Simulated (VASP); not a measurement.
# YBiO2F2 (P-4m2) in VASP: single point with PBEsol

Aim: the single point of YBiO2F2 with PBEsol.

Program: VASP 6.6.1. These are calculated values, not measurements. Logs are shortened: lines on timing, memory, paths and dates and some standing lists are left out, and cuts for length are marked.

### 1 The cell of the first run

The structure is tetragonal, space group P-4m2 (No. 115). Conventional cell: a = 3.928 Å, b = 3.928 Å, c = 5.615 Å, α = 90.00°, β = 90.00°, γ = 90.00°. Within 3.1 Å of Y (site symmetry -4m2) lie 4 F at 2.32 Å and 4 O at 2.43 Å. Bi (site symmetry -4m2) has 4 O at 2.40 Å and 4 F at 2.52 Å within 3.2 Å. Within 3.2 Å of O (site symmetry 2mm) lie 2 Bi at 2.40 Å and 2 Y at 2.43 Å and 6 F at 2.66 to 2.95 Å. Within 3.1 Å of F (site symmetry 2mm) lie 2 Y at 2.32 Å and 2 Bi at 2.52 Å and 6 O at 2.66 to 2.95 Å.

### 2 Single point, PBEsol

The input, INCAR:

```
ALGO = Normal
EDIFF = 1E-6
ENCUT = 600
GGA = PS
GGA_COMPAT = False
ISIF = 2
ISMEAR = 0
LASPH = True
LCHARG = False
LREAL = False
LWAVE = False
NBANDS = 35
NELM = 120
PREC = Accurate
SIGMA = 0.01
```

The input, KPOINTS:

```
k-points
0
Gamma
  4 4 3
```

The input, POSCAR:

```
YBiO2F2
1.0
    3.9284700000      0.0000000000      0.0000000000
    0.0000000000      3.9284700000      0.0000000000
    0.0000000000      0.0000000000      5.6148100000
Y Bi O F
1 1 2 2
Direct
    0.0000000000      0.0000000000      0.0000000000
    0.5000000000      0.5000000000      0.5000000000
    0.0000000000      0.5000000000      0.7456300000
    0.5000000000      0.0000000000      0.2543700000
    0.0000000000      0.5000000000      0.2196200000
    0.5000000000      0.0000000000      0.7803800000
```

Potentials or basis: VASP PAW PBE potentials, release 64 (Y_sv, Bi_d, O, F).

Command:

```console
cat potpaw_PBE.64/Y_sv/POTCAR potpaw_PBE.64/Bi_d/POTCAR potpaw_PBE.64/O/POTCAR potpaw_PBE.64/F/POTCAR > POTCAR
mpirun -np 1 vasp_std > vasp.out
```

OUTCAR:

```text
EDIFF = 1E-6
   ENCUT = 600
   GGA = PS
   ISIF = 2
   ISMEAR = 0
   LASPH = True
   LREAL = False
   NELM = 120
   PREC = Accurate

 ion  position               nearest neighbor table
   1  0.000  0.000  0.000-   5 2.32   6 2.32   5 2.32   6 2.32   3 2.43   3 2.43   4 2.43   4 2.43
                             2 3.95   2 3.95   2 3.95   2 3.95   2 3.95   2 3.95   2 3.95   2 3.95
   2  0.500  0.500  0.500-   3 2.40   4 2.40   4 2.40   3 2.40   5 2.52   6 2.52   6 2.52   5 2.52
                             1 3.95   1 3.95   1 3.95   1 3.95   1 3.95   1 3.95   1 3.95   1 3.95
   3  0.000  0.500  0.746-   2 2.40   2 2.40   1 2.43   1 2.43
   4  0.500  0.000  0.254-   2 2.40   2 2.40   1 2.43   1 2.43
   5  0.000  0.500  0.220-   1 2.32   1 2.32   2 2.52   2 2.52
   6  0.500  0.000  0.780-   1 2.32   1 2.32   2 2.52   2 2.52

  LATTYP: Found a simple tetragonal cell.
 ALAT       =     3.9284700000
 C/A-ratio  =     1.4292612646

  Lattice vectors:

 A1 = (   3.9284700000,   0.0000000000,   0.0000000000)
 A2 = (   0.0000000000,   3.9284700000,   0.0000000000)
 A3 = (   0.0000000000,   0.0000000000,   5.6148100000)

Analysis of symmetry for initial positions (statically):
=====================================================================
 Subroutine PRICEL returns:
 Original cell was already a primitive cell.

 Routine SETGRP: Setting up the symmetry group for a
 simple tetragonal supercell.

 Subroutine GETGRP returns: Found  8 space group operations
 (whereof  8 operations were pure point group operations)
 out of a pool of 16 trial point group operations.

The static configuration has the point symmetry D_2d.

Analysis of symmetry for dynamics (positions and initial velocities):
=====================================================================
 Subroutine PRICEL returns:
 Original cell was already a primitive cell.

 Routine SETGRP: Setting up the symmetry group for a
 simple tetragonal supercell.

 Subroutine GETGRP returns: Found  8 space group operations
 (whereof  8 operations were pure point group operations)
 out of a pool of 16 trial point group operations.

The dynamic configuration has the point symmetry D_2d.

 Subroutine INISYM returns: Found  8 space group operations
 (whereof  8 operations are pure point group operations),
 and found     1 'primitive' translations

----------------------------------------------------------------------------------------

                                     Primitive cell

  volume of cell :      86.6527

  direct lattice vectors                    reciprocal lattice vectors
     3.928470000  0.000000000  0.000000000     0.254552027  0.000000000  0.000000000
     0.000000000  3.928470000  0.000000000     0.000000000  0.254552027  0.000000000
     0.000000000  0.000000000  5.614810000     0.000000000  0.000000000  0.178100417

  length of vectors
     3.928470000  3.928470000  5.614810000     0.254552027  0.254552027  0.178100417

  position of ions in fractional coordinates (direct lattice)
     0.000000000  0.000000000  0.000000000
     0.500000000  0.500000000  0.500000000
     0.000000000  0.500000000  0.745630000
     0.500000000  0.000000000  0.254370000
     0.000000000  0.500000000  0.219620000
     0.500000000  0.000000000  0.780380000

  ion indices of the primitive-cell ions
   primitive index   ion index
                 1           1
                 2           2
                 3           3
                 4           4
                 5           5
                 6           6

----------------------------------------------------------------------------------------

 KPOINTS: k-points

Automatic generation of k-mesh.
 Grid dimensions read from file:
 generate k-points for:    4    4    3

 Generating k-lattice:

  Cartesian coordinates                     Fractional coordinates (reciprocal lattice)
     0.063638007  0.000000000  0.000000000     0.250000000  0.000000000  0.000000000
     0.000000000  0.063638007  0.000000000     0.000000000  0.250000000  0.000000000
     0.000000000  0.000000000  0.059366806     0.000000000  0.000000000  0.333333333

  Length of vectors
     0.063638007  0.063638007  0.059366806

  Shift w.r.t. Gamma in fractional coordinates (k-lattice)
     0.000000000  0.000000000  0.000000000

 Subroutine IBZKPT returns following result:
 ===========================================

 Found     12 irreducible k-points:

 Following reciprocal coordinates:
            Coordinates               Weight
  0.000000  0.000000  0.000000      1.000000
  0.250000  0.000000  0.000000      4.000000
  0.500000  0.000000  0.000000      2.000000
  0.250000  0.250000  0.000000      4.000000
  0.500000  0.250000  0.000000      4.000000
  0.500000  0.500000  0.000000      1.000000
  0.000000  0.000000  0.333333      2.000000
  0.250000  0.000000  0.333333      8.000000
  0.500000  0.000000  0.333333      4.000000
  0.250000  0.250000  0.333333      8.000000
  0.500000  0.250000  0.333333      8.000000
  0.500000  0.500000  0.333333      2.000000
   k-points           NKPTS =     12   k-points in BZ     NKDIM =     12   number of bands    NBANDS=     35
   number of dos      NEDOS =    301   number of ions     NIONS =      6
   total plane-waves  NPLWV =  49152
   dimension x,y,z NGX =    32 NGY =   32 NGZ =   48
   dimension x,y,z NGXF=    64 NGYF=   64 NGZF=   96
   ions per type =               1   1   2   2
   NGX,Y,Z   is equivalent  to a cutoff of  13.54, 13.54, 14.21 a.u.
   NGXF,Y,Z  is equivalent  to a cutoff of  27.08, 27.08, 28.42 a.u.
 SYSTEM =  unknown system
   PREC   = accura    normal or accurate (medium, high low for compatibility)
   ISTART =      0    job   : 0-new  1-cont  2-samecut
   ICHARG =      2    charge: 1-file 2-atom 10-const
   ISPIN  =      1    spin polarized calculation?
   LNONCOLLINEAR =      F non collinear calculations
   LSORBIT =      F    spin-orbit coupling
   LASPH  =      T    aspherical Exc in radial PAW
   ENCUT  =  600.0 eV  44.10 Ry    6.64 a.u.   7.85  7.85 11.21*2*pi/ulx,y,z
   NELM   =    120;   NELMIN=  2; NELMDL= -5     # of ELM steps
   EDIFF  = 0.1E-05   stopping-criterion for ELM
   LREAL  =      F    real-space projection
   EDIFFG = 0.1E-04   stopping-criterion for IOM
   NSW    =      0    number of steps for IOM
   IBRION =     -1    ionic relax: 0-MD 1-quasi-New 2-CG
   NFREE  =      0    steps in history (QN), initial steepest desc. (CG)
   ISIF   =      2    stress and relaxation
   ISYM   =      2    0-nonsym 1-usesym 2-fastsym
   POTIM  = 0.5000    time-step for ionic-motion
   TEBEG  =    0.0;   TEEND  =   0.0 temperature during run
   PSTRESS=    0.0 pullay stress
   NELECT =      52.0000    total number of electrons
   NUPDOWN=      -1.0000    fix difference up-down
   EMIN   =  10.00;   EMAX   =-10.00  energy-range for DOS
   EFERMI =   0.00;   METHOD = LEGACY
   ISMEAR =     0;   SIGMA  =   0.01  broadening in eV -4-tet -1-fermi 0-gaus
   EFERMI_NEDOS =   21; number of points for ismear=-14 and -15
   IALGO  =     38    algorithm
   IMIX   =      4    mixing-type and parameters
     AMIX     =   0.40;   BMIX     =  1.00
     AMIX_MAG =   1.60;   BMIX_MAG =  1.00
  volume/ion in A,a.u.               =      14.44        97.46
  Fermi-wavevector in a.u.,A,eV,Ry     =   1.380857  2.609441 25.943118  1.906765
  Thomas-Fermi vector in A             =   2.505695
   LORBIT       =      0    0 simple, 1 ext, 2 COOP (PROOUT), +10 PAW based schemes
   GGA     = PS    functional components
   LHFCALC =     F    Hartree Fock is set to
   AEXX    =    0.0000 exact exchange contribution
   IVDW    =     0    specifies the selected vdW correction
   LEPSILON=     F    determine dielectric tensor
   LRPA    =     F    only Hartree local field effects (RPA)
 non-spin polarized calculation
 Gauss-broadening in eV      SIGMA  =   0.01
  energy-cutoff  :      600.00
  volume of cell :       86.65
 maximum number of plane-waves:      2904
 NGX is ok and might be reduce to    32
   NGX = 15   NGY = 15   NGZ = 23

 number of electron      51.9999968 magnetization

 Free energy of the ion-electron system (eV)
  ---------------------------------------------------
  ext. energy  EPLUGINS =         0.00000000
  ---------------------------------------------------
  free energy    TOTEN  =       -42.32458248 eV

  energy without entropy =      -42.32458248  energy(sigma->0) =      -42.32458248

 E-fermi :   4.0649     XC(G=0): -10.6631

 val. band max:        3.9556461363   @ k =   0.5000   0.5000   0.3333
 cond. band min:       6.4562829095   @ k =   0.0000   0.0000   0.3333
 fundamental gap:      2.5006367732
 Fermi energy:         4.0649037838

 k-point     1 :       0.0000    0.0000    0.0000
  band No.  band energies     occupation
      1     -37.1994      2.00000
      2     -19.6982      2.00000
      3     -19.3172      2.00000
      4     -18.1422      2.00000
      5     -18.0958      2.00000
      6     -18.0829      2.00000
[... 27 lines left out ...]
     34      12.0619      0.00000
     35      12.0620      0.00000

 k-point     2 :       0.2500    0.0000    0.0000
  band No.  band energies     occupation
      1     -37.1931      2.00000
      2     -19.7261      2.00000
      3     -19.4594      2.00000
      4     -18.1384      2.00000
      5     -18.0837      2.00000
      6     -18.0818      2.00000
[... 27 lines left out ...]
     34      11.9653      0.00000
     35      12.0288      0.00000

 k-point     3 :       0.5000    0.0000    0.0000
  band No.  band energies     occupation
      1     -37.1868      2.00000
      2     -19.7949      2.00000
      3     -19.5536      2.00000
      4     -18.1112      2.00000
      5     -18.0848      2.00000
      6     -18.0808      2.00000
[... 27 lines left out ...]
     34      11.8653      0.00000
     35      12.0175      0.00000
[... 267 lines left out ...]
 k-point    11 :       0.5000    0.2500    0.3333
  band No.  band energies     occupation
      1     -37.1805      2.00000
      2     -19.7898      2.00000
      3     -19.6730      2.00000
      4     -18.1109      2.00000
      5     -18.0933      2.00000
      6     -18.0815      2.00000
[... 27 lines left out ...]
     34      11.7025      0.00000
     35      12.6118      0.00000

 k-point    12 :       0.5000    0.5000    0.3333
  band No.  band energies     occupation
      1     -37.1743      2.00000
      2     -19.8010      2.00000
      3     -19.8010      2.00000
      4     -18.1018      2.00000
      5     -18.0744      2.00000
      6     -18.0499      2.00000
[... 27 lines left out ...]
     34      11.2510      0.00000
     35      11.8873      0.00000

------------------------ aborting loop because EDIFF is reached ----------------------------------------

  FORCE on cell =-STRESS in cart. coord.  units (eV):
  Direction    XX          YY          ZZ          XY          YZ          ZX
  --------------------------------------------------------------------------------------
  -------------------------------------------------------------------------------------
  Total       -3.0379327     -3.0379327     -2.7747423      0.0000000      0.0000000      0.0000000
  in kB      -56.1703045    -56.1703045    -51.3040069      0.0000000      0.0000000      0.0000000
  external PRESSURE =     -54.5482053 kB  Pullay stress =       0.0000000 kB

 VOLUME and BASIS-vectors are now :
 -----------------------------------------------------------------------------
  energy-cutoff  :      600.00
  volume of cell :       86.65
      direct lattice vectors                 reciprocal lattice vectors
     3.928470000  0.000000000  0.000000000     0.254552027  0.000000000  0.000000000
     0.000000000  3.928470000  0.000000000     0.000000000  0.254552027  0.000000000
     0.000000000  0.000000000  5.614810000     0.000000000  0.000000000  0.178100417

 POSITION                                       TOTAL-FORCE (eV/Angst)
 -----------------------------------------------------------------------------------
      0.00000      0.00000      0.00000        -0.000000     -0.000000      0.000000
      1.96423      1.96423      2.80741         0.000000      0.000000      0.000000
      0.00000      1.96423      4.18657         0.000000     -0.000000      0.057915
      1.96423      0.00000      1.42824         0.000000     -0.000000     -0.057915
      0.00000      1.96423      1.23312         0.000000     -0.000000     -0.167992
      1.96423      0.00000      4.38169         0.000000     -0.000000      0.167992
 -----------------------------------------------------------------------------------
    total drift:                                0.000000      0.000000     -0.000000

  FREE ENERGIE OF THE ION-ELECTRON SYSTEM (eV)
  ---------------------------------------------------
  free  energy   TOTEN  =       -42.3245824764 eV

  energy  without entropy=      -42.3245824764  energy(sigma->0) =      -42.32458248
```

Wall time 30 s (1 thread of Intel Xeon 8481C, shared host); peak memory 0.25 GiB.

What came out:

```
Free energy            : -42.3246 eV
Pressure               : -5.5 GPa
Largest force          : 0.168 eV/Å
Band gap on the k mesh : 2.50 eV (least direct gap 3.41 eV)
```

Forces in eV/Å, atoms in the order of the input:
```
Y    0.000  0.000  0.000
Bi   0.000  0.000  0.000
O    0.000  0.000  0.058
O    0.000  0.000 -0.058
F    0.000  0.000 -0.168
F    0.000  0.000  0.168
```

Caveat: the cell stands under tension; the PAW data sets were made with another functional, which shifts forces and pressure a little; spin-orbit coupling is left out, which moves the levels of the heavy elements.
